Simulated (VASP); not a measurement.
Runs of VASP 6.6.1 on Rb2Pd. All rows change the cell; the cell of one of them follows. It takes space group I4/mmm (No. 139, tetragonal). The conventional cell has a = 5.815 Å, b = 5.815 Å, c = 6.990 Å, α = 90.00°, β = 90.00°, γ = 90.00°. Around Rb (site symmetry -4m2) lie 4 Pd at 3.39 Å and 2 Rb at 3.50 Å. Pd (site symmetry 4/mmm) has 8 Rb at 3.39 Å as nearest neighbours. The cell comes from a database or a generator and needn't be the stable form of this composition.

```csv
cell,gap on the mesh (eV),pressure (GPa)
"normal strain along x -0.1500, normal strain along y +0.0000",(b),2.1
"normal strain along x -0.1500, normal strain along y -0.1000",0.55,4.3
"normal strain along x +0.1000, normal strain along y +0.1000",0.68,(a)
"normal strain along x -0.0500, normal strain along y +0.1000",0.51,(c)
```

Alike in all rows: task single point; level PBE; potentials or basis VASP PAW PBE potentials, release 64 (Rb_sv, Pd); no spin polarisation; k mesh 6 × 6 × 6; cutoff (eV) 520; smearing gaussian 0.05 eV.

Q: Fill in the values left out.

A: (a) -1.2; (b) 0.73; (c) -0.4.

A k mesh can miss the band edges, and the runs leave out spin-orbit coupling on Pd, Rb.

Cost: 4 timed runs behind this (PBE single point; inputs of 3 atoms) took 53 to 99 s of wall time each, on one MPI rank of Intel Xeon 6975P-C (Granite Rapids). Launch command: `mpirun -np 1 vasp_std > vasp.out`. The hosts were shared, so the times are rough.
